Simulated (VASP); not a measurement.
# TaRu (Pm-3m) in VASP: further runs

The runs below take TaRu through single point, relaxation of cell and atoms, with PBEsol.

Everything below comes from runs of VASP 6.6.1. Logs are shortened: lines on timing, memory, paths and dates and some standing lists are left out, and cuts for length are marked.

## 1. The cell of the first run

It takes space group Pm-3m (No. 221, cubic). Conventional cell: a = 3.140 Å, b = 3.140 Å, c = 3.140 Å, α = 90.00°, β = 90.00°, γ = 90.00°. Ta (site symmetry m-3m) has 8 Ru at 2.72 Å and 6 Ta at 3.14 Å within 3.6 Å. Ru (site symmetry m-3m) has 8 Ta at 2.72 Å and 6 Ru at 3.14 Å within 3.6 Å.

## 2. Single point, PBEsol

The input, INCAR:

```
SYSTEM = TaRu
PREC = Accurate
ENCUT = 520
EDIFF = 1E-6
ISMEAR = 0
SIGMA = 0.1
LREAL = .False.
LASPH = .True.
NELM = 80
ALGO = Fast
ISIF = 2
LWAVE = .False.
LCHARG = .True.
GGA = PS
LELF = .True.
LVHAR = .True.
NBANDS = 20
```

The input, KPOINTS:

```
regular mesh
0
Gamma
  14 14 14
  0 0 0
```

The input, POSCAR:

```
TaRu
1.0
    3.1398067987      0.0000000000      0.0000000000
    0.0000000000      3.1398067987      0.0000000000
    0.0000000000      0.0000000000      3.1398067987
Ta Ru
1 1
Direct
    0.5000000000      0.5000000000      0.5000000000
    0.0000000000      0.0000000000      0.0000000000
```

Potentials or basis: VASP PAW PBE potentials, release 64 (Ta_pv, Ru_pv).

Command:

```console
cat potpaw_PBE.64/Ta_pv/POTCAR potpaw_PBE.64/Ru_pv/POTCAR > POTCAR
mpirun -np 1 vasp_std > vasp.out
```

OUTCAR:

```text
SYSTEM = TaRu
   PREC = Accurate
   ENCUT = 520
   EDIFF = 1E-6
   ISMEAR = 0
   LREAL = .False.
   LASPH = .True.
   NELM = 80
   ISIF = 2
   GGA = PS

 ion  position               nearest neighbor table
   1  0.500  0.500  0.500-   2 2.72   2 2.72   2 2.72   2 2.72   2 2.72   2 2.72   2 2.72   2 2.72

   2  0.000  0.000  0.000-   1 2.72   1 2.72   1 2.72   1 2.72   1 2.72   1 2.72   1 2.72   1 2.72

  LATTYP: Found a simple cubic cell.
 ALAT       =     3.1398067987

  Lattice vectors:

 A1 = (   3.1398067987,   0.0000000000,   0.0000000000)
 A2 = (   0.0000000000,   3.1398067987,   0.0000000000)
 A3 = (   0.0000000000,   0.0000000000,   3.1398067987)

Analysis of symmetry for initial positions (statically):
=====================================================================
 Subroutine PRICEL returns:
 Original cell was already a primitive cell.

 Routine SETGRP: Setting up the symmetry group for a
 simple cubic supercell.

 Subroutine GETGRP returns: Found 48 space group operations
 (whereof 48 operations were pure point group operations)
 out of a pool of 48 trial point group operations.

The static configuration has the point symmetry O_h .

Analysis of symmetry for dynamics (positions and initial velocities):
=====================================================================
 Subroutine PRICEL returns:
 Original cell was already a primitive cell.

 Routine SETGRP: Setting up the symmetry group for a
 simple cubic supercell.

 Subroutine GETGRP returns: Found 48 space group operations
 (whereof 48 operations were pure point group operations)
 out of a pool of 48 trial point group operations.

The dynamic configuration has the point symmetry O_h .

 Subroutine INISYM returns: Found 48 space group operations
 (whereof 48 operations are pure point group operations),
 and found     1 'primitive' translations

----------------------------------------------------------------------------------------

                                     Primitive cell

  volume of cell :      30.9534

  direct lattice vectors                    reciprocal lattice vectors
     3.139806799  0.000000000  0.000000000     0.318490934  0.000000000  0.000000000
     0.000000000  3.139806799  0.000000000     0.000000000  0.318490934  0.000000000
     0.000000000  0.000000000  3.139806799     0.000000000  0.000000000  0.318490934

  length of vectors
     3.139806799  3.139806799  3.139806799     0.318490934  0.318490934  0.318490934

  position of ions in fractional coordinates (direct lattice)
     0.500000000  0.500000000  0.500000000
     0.000000000  0.000000000  0.000000000

  ion indices of the primitive-cell ions
   primitive index   ion index
                 1           1
                 2           2

----------------------------------------------------------------------------------------

 KPOINTS: regular mesh

Automatic generation of k-mesh.
 Grid dimensions read from file:
 generate k-points for:   14   14   14

 Generating k-lattice:

  Cartesian coordinates                     Fractional coordinates (reciprocal lattice)
     0.022749352  0.000000000  0.000000000     0.071428571  0.000000000  0.000000000
     0.000000000  0.022749352  0.000000000     0.000000000  0.071428571  0.000000000
     0.000000000  0.000000000  0.022749352     0.000000000  0.000000000  0.071428571

  Length of vectors
     0.022749352  0.022749352  0.022749352

  Shift w.r.t. Gamma in fractional coordinates (k-lattice)
     0.000000000  0.000000000  0.000000000

 Subroutine IBZKPT returns following result:
 ===========================================

 Found    120 irreducible k-points:

 Following reciprocal coordinates:
            Coordinates               Weight
  0.000000  0.000000  0.000000      1.000000
  0.071429  0.000000  0.000000      6.000000
  0.142857  0.000000  0.000000      6.000000
  0.214286  0.000000  0.000000      6.000000
  0.285714  0.000000  0.000000      6.000000
  0.357143  0.000000  0.000000      6.000000
[... 16 lines left out ...]
  0.285714  0.214286  0.000000     24.000000
  0.357143  0.214286  0.000000     24.000000
 [... further k-points ...]
   k-points           NKPTS =    120   k-points in BZ     NKDIM =    120   number of bands    NBANDS=     20
   number of dos      NEDOS =    301   number of ions     NIONS =      2
   total plane-waves  NPLWV =  13824
   dimension x,y,z NGX =    24 NGY =   24 NGZ =   24
   dimension x,y,z NGXF=    48 NGYF=   48 NGZF=   48
   ions per type =               1   1
   NGX,Y,Z   is equivalent  to a cutoff of  12.71, 12.71, 12.71 a.u.
   NGXF,Y,Z  is equivalent  to a cutoff of  25.41, 25.41, 25.41 a.u.
 SYSTEM =  TaRu
   PREC   = accura    normal or accurate (medium, high low for compatibility)
   ISTART =      0    job   : 0-new  1-cont  2-samecut
   ICHARG =      2    charge: 1-file 2-atom 10-const
   ISPIN  =      1    spin polarized calculation?
   LNONCOLLINEAR =      F non collinear calculations
   LSORBIT =      F    spin-orbit coupling
   LASPH  =      T    aspherical Exc in radial PAW
   ENCUT  =  520.0 eV  38.22 Ry    6.18 a.u.   5.84  5.84  5.84*2*pi/ulx,y,z
   NELM   =     80;   NELMIN=  2; NELMDL= -5     # of ELM steps
   EDIFF  = 0.1E-05   stopping-criterion for ELM
   LREAL  =      F    real-space projection
   EDIFFG = 0.1E-04   stopping-criterion for IOM
   NSW    =      0    number of steps for IOM
   IBRION =     -1    ionic relax: 0-MD 1-quasi-New 2-CG
   NFREE  =      0    steps in history (QN), initial steepest desc. (CG)
   ISIF   =      2    stress and relaxation
   ISYM   =      2    0-nonsym 1-usesym 2-fastsym
   POTIM  = 0.5000    time-step for ionic-motion
   TEBEG  =    0.0;   TEEND  =   0.0 temperature during run
   PSTRESS=    0.0 pullay stress
   NELECT =      25.0000    total number of electrons
   NUPDOWN=      -1.0000    fix difference up-down
   EMIN   =  10.00;   EMAX   =-10.00  energy-range for DOS
   EFERMI =   0.00;   METHOD = LEGACY
   ISMEAR =     0;   SIGMA  =   0.10  broadening in eV -4-tet -1-fermi 0-gaus
   EFERMI_NEDOS =   21; number of points for ismear=-14 and -15
   IALGO  =     68    algorithm
   IMIX   =      4    mixing-type and parameters
     AMIX     =   0.40;   BMIX     =  1.00
     AMIX_MAG =   1.60;   BMIX_MAG =  1.00
  volume/ion in A,a.u.               =      15.48       104.44
  Fermi-wavevector in a.u.,A,eV,Ry     =   1.524586  2.881050 31.624869  2.324362
  Thomas-Fermi vector in A             =   2.632873
   LORBIT       =      0    0 simple, 1 ext, 2 COOP (PROOUT), +10 PAW based schemes
   GGA     = PS    functional components
   LHFCALC =     F    Hartree Fock is set to
   AEXX    =    0.0000 exact exchange contribution
   IVDW    =     0    specifies the selected vdW correction
   LEPSILON=     F    determine dielectric tensor
   LRPA    =     F    only Hartree local field effects (RPA)
 non-spin polarized calculation
 RMM-DIIS sequential band-by-band and
 Gauss-broadening in eV      SIGMA  =   0.10
  energy-cutoff  :      520.00
  volume of cell :       30.95
 maximum number of plane-waves:       858
 NGX is ok and might be reduce to    24
   NGX = 11   NGY = 11   NGZ = 11

 number of electron      24.9999992 magnetization

 Free energy of the ion-electron system (eV)
  ---------------------------------------------------
  ext. energy  EPLUGINS =         0.00000000
  ---------------------------------------------------
  free energy    TOTEN  =       -23.23412607 eV

  energy without entropy =      -23.21736112  energy(sigma->0) =      -23.22574360

 E-fermi :   9.7359     XC(G=0): -13.5171

 val. band max:        9.7339540850   @ k =   0.4286   0.0714   0.0000
 cond. band min:       9.7361046618   @ k =   0.4286   0.4286   0.2857
 fundamental gap:      0.0021505768
 Fermi energy:         9.7358995472

 k-point     1 :       0.0000    0.0000    0.0000
  band No.  band energies     occupation
      1     -33.4677      2.00000
      2     -33.4677      2.00000
      3     -33.4677      2.00000
      4     -25.1897      2.00000
      5     -25.1897      2.00000
      6     -25.1897      2.00000
[... 12 lines left out ...]
     19      17.9636      0.00000
     20      17.9636      0.00000

 k-point     2 :       0.0714    0.0000    0.0000
  band No.  band energies     occupation
      1     -33.4730      2.00000
      2     -33.4666      2.00000
      3     -33.4666      2.00000
      4     -25.2092      2.00000
      5     -25.1898      2.00000
      6     -25.1898      2.00000
[... 12 lines left out ...]
     19      18.5088      0.00000
     20      18.5088      0.00000

 k-point     3 :       0.1429    0.0000    0.0000
  band No.  band energies     occupation
      1     -33.4881      2.00000
      2     -33.4635      2.00000
      3     -33.4635      2.00000
      4     -25.2634      2.00000
      5     -25.1902      2.00000
      6     -25.1902      2.00000
[... 12 lines left out ...]
     19      19.7513      0.00000
     20      19.7513      0.00000

 k-point     4 :       0.2143    0.0000    0.0000
  band No.  band energies     occupation
      1     -33.5099      2.00000
      2     -33.4590      2.00000
      3     -33.4590      2.00000
      4     -25.3409      2.00000
      5     -25.1907      2.00000
      6     -25.1907      2.00000
[... 12 lines left out ...]
     19      21.2824      0.00000
     20      21.2826      0.00000

 k-point     5 :       0.2857    0.0000    0.0000
  band No.  band energies     occupation
      1     -33.5339      2.00000
      2     -33.4541      2.00000
      3     -33.4541      2.00000
      4     -25.4257      2.00000
      5     -25.1913      2.00000
      6     -25.1913      2.00000
[... 12 lines left out ...]
     19      19.9995      0.00000
     20      22.9398      0.00000
[... 353 lines left out ...]
      6     -25.1856      2.00000
[... 12 lines left out ...]
     19      19.9559      0.00000
     20      22.8331      0.00000

 k-point    22 :       0.2143    0.2143    0.0000
  band No.  band energies     occupation
      1     -33.5155      2.00000
      2     -33.4985      2.00000
      3     -33.4519      2.00000
      4     -25.3495      2.00000
      5     -25.3018      2.00000
      6     -25.1859      2.00000
[... 12 lines left out ...]
     19      19.3442      0.00000
     20      22.3260      0.00000

 k-point    23 :       0.2857    0.2143    0.0000
  band No.  band energies     occupation
      1     -33.5366      2.00000
      2     -33.5031      2.00000
      3     -33.4478      2.00000
      4     -25.4076      2.00000
      5     -25.3108      2.00000
      6     -25.1831      2.00000
[... 12 lines left out ...]
     19      19.9171      0.00000
     20      20.0432      0.00000

 k-point    24 :       0.3571    0.2143    0.0000
  band No.  band energies     occupation
      1     -33.5595      2.00000
      2     -33.5032      2.00000
      3     -33.4442      2.00000
      4     -25.4709      2.00000
      5     -25.3071      2.00000
      6     -25.1806      2.00000
[... 12 lines left out ...]
     19      19.9537      0.00000
     20      20.8488      0.00000

 [... further k-points ...]

------------------------ aborting loop because EDIFF is reached ----------------------------------------

  FORCE on cell =-STRESS in cart. coord.  units (eV):
  Direction    XX          YY          ZZ          XY          YZ          ZX
  --------------------------------------------------------------------------------------
  -------------------------------------------------------------------------------------
  Total        0.0317162      0.0317162      0.0317162     -0.0000000     -0.0000000      0.0000000
  in kB        1.6416576      1.6416576      1.6416576     -0.0000000     -0.0000000      0.0000000
  external PRESSURE =       1.6416576 kB  Pullay stress =       0.0000000 kB

 VOLUME and BASIS-vectors are now :
 -----------------------------------------------------------------------------
  energy-cutoff  :      520.00
  volume of cell :       30.95
      direct lattice vectors                 reciprocal lattice vectors
     3.139806799  0.000000000  0.000000000     0.318490934  0.000000000  0.000000000
     0.000000000  3.139806799  0.000000000     0.000000000  0.318490934  0.000000000
     0.000000000  0.000000000  3.139806799     0.000000000  0.000000000  0.318490934

 POSITION                                       TOTAL-FORCE (eV/Angst)
 -----------------------------------------------------------------------------------
      1.56990      1.56990      1.56990         0.000000      0.000000      0.000000
      0.00000      0.00000      0.00000         0.000000      0.000000      0.000000
 -----------------------------------------------------------------------------------
    total drift:                                0.000000      0.000000     -0.000000

  FREE ENERGIE OF THE ION-ELECTRON SYSTEM (eV)
  ---------------------------------------------------
  free  energy   TOTEN  =       -23.2341260709 eV

  energy  without entropy=      -23.2173611244  energy(sigma->0) =      -23.22574360
```

It took 58 s on 1 thread of Oxide Virtual Turin-like, shared host; peak memory 0.16 GiB.

Results:

- Free energy: -23.2341 eV
- Pressure: 0.2 GPa
- Band gap on the k mesh: zero (an odd number of electrons rules out a gap without spin polarisation)

Caveat: the PAW data sets were made with another functional, which shifts forces and pressure a little; spin-orbit coupling is left out, which moves the levels of the heavy elements.

## 3. Relaxation of cell and atoms, PBEsol

The input, INCAR:

```
PREC = Accurate
ENCUT = 600
EDIFF = 1E-6
ISMEAR = 0
SIGMA = 0.1
LREAL = F
LASPH = T
NELM = 80
ALGO = Fast
ISIF = 3
LWAVE = F
LCHARG = F
GGA = PS
IBRION = 2
NSW = 100
EDIFFG = -0.005
```

The input, KPOINTS:

```
regular mesh
0
Gamma
  14 14 14
```

The input, POSCAR:

```
TaRu
1.0
    3.1395377140      0.0000000000      0.0000000000
    0.0000000000      3.1395377140      0.0000000000
    0.0000000000      0.0000000000      3.1395377140
Ta Ru
1 1
Direct
    0.5000000000      0.5000000000      0.5000000000
    0.0000000000      0.0000000000      0.0000000000
```

Potentials or basis: VASP PAW PBE potentials, release 64 (Ta_pv, Ru_pv).

Command:

```console
cat potpaw_PBE.64/Ta_pv/POTCAR potpaw_PBE.64/Ru_pv/POTCAR > POTCAR
mpirun -np 1 vasp_std > vasp.out
```

Wall time 3.1 min (1 thread of Oxide Virtual Turin-like, shared host); peak memory 0.19 GiB.

The run converged. Its results:

| Item | Value |
| --- | --- |
| Free energy | -23.2348 eV |
| Relaxed volume | 15.49 Å³/atom |
| Relaxed cell | a = 3.140 Å, b = 3.140 Å, c = 3.140 Å, α = 90.00°, β = 90.00°, γ = 90.00° |
| Space group after relaxing (to 0.1 Å) | Pm-3m (No. 221) |
| Energy gained by relaxing | 0.0 meV/atom |
| Ionic steps | 3 |
| Pressure after relaxing | 0.0 GPa |
| Band gap on the k mesh | zero (an odd number of electrons rules out a gap without spin polarisation) |

Final structure:
```cif
data_structure
_symmetry_space_group_name_H-M 'P 1'
_symmetry_Int_Tables_number 1
_cell_length_a 3.1404
_cell_length_b 3.1404
_cell_length_c 3.1404
_cell_angle_alpha 90.000
_cell_angle_beta 90.000
_cell_angle_gamma 90.000
_cell_volume 30.97
loop_
_atom_site_label
_atom_site_type_symbol
_atom_site_fract_x
_atom_site_fract_y
_atom_site_fract_z
_atom_site_occupancy
Ta1 Ta 0.50000 0.50000 0.50000 1
Ru1 Ru 0.00000 0.00000 0.00000 1
```

Levels at points of the mesh, in eV from the Fermi level:
```tsv
k point	band 8	band 9	band 10	band 11	band 12	band 13	band 14	band 15	band 16
(0.00, 0.00, 0.00)	-6.20	-6.20	-2.49	-2.49	-2.49	1.01	1.01	4.23	4.23
(0.50, 0.00, 0.00)	-4.84	-4.09	-2.54	-2.47	-2.47	-1.45	-0.08	-0.08	0.86
(0.50, 0.50, 0.00)	-6.21	-4.27	-4.27	-0.38	0.09	0.58	0.58	1.67	4.24
(0.50, 0.50, 0.50)	-3.88	-3.88	-3.10	-3.10	-3.10	-0.30	-0.30	4.43	4.43
```

Caveat: the PAW data sets were made with another functional, which shifts forces and pressure a little; spin-orbit coupling is left out, which moves the levels of the heavy elements.

## 4. Single point, PBEsol

The input, INCAR:

```
SYSTEM = TaRu
ALGO = Fast ; EDIFF = 1E-6
ENCUT = 520 ; GGA = PS
ISIF = 2 ; ISMEAR = 0
ISYM = 0 ; LASPH = .TRUE.
LCHARG = .TRUE. ; LELF = .TRUE.
LREAL = .FALSE. ; LVHAR = .TRUE.
LWAVE = .FALSE. ; NBANDS = 20
NELM = 80 ; PREC = Accurate
SIGMA = 0.1
```

The input, KPOINTS:

```
k-points
0
G
  11 8 15
  0 0 0
```

The input, POSCAR:

```
TaRu
1.0
    3.1398067987      0.0000000000      0.0000000000
    0.0000000000      4.4403573579      0.0000000000
    0.0000000000      2.2201786790      2.2201786790
Ta Ru
1 1
Direct
    0.5000000000      0.5000000000      0.0000000000
    0.0000000000      0.0000000000      0.0000000000
```

Command:

```console
cat potpaw_PBE.64/Ta_pv/POTCAR potpaw_PBE.64/Ru_pv/POTCAR > POTCAR
mpirun -np 1 vasp_std > vasp.out
```

Wall time 8.5 min (1 thread of Oxide Virtual Turin-like, shared host); peak memory 0.46 GiB.

The run converged, but its numbers aren't listed here, since they failed a check.

Caveat: the PAW data sets were made with another functional, which shifts forces and pressure a little; spin-orbit coupling is left out, which moves the levels of the heavy elements.
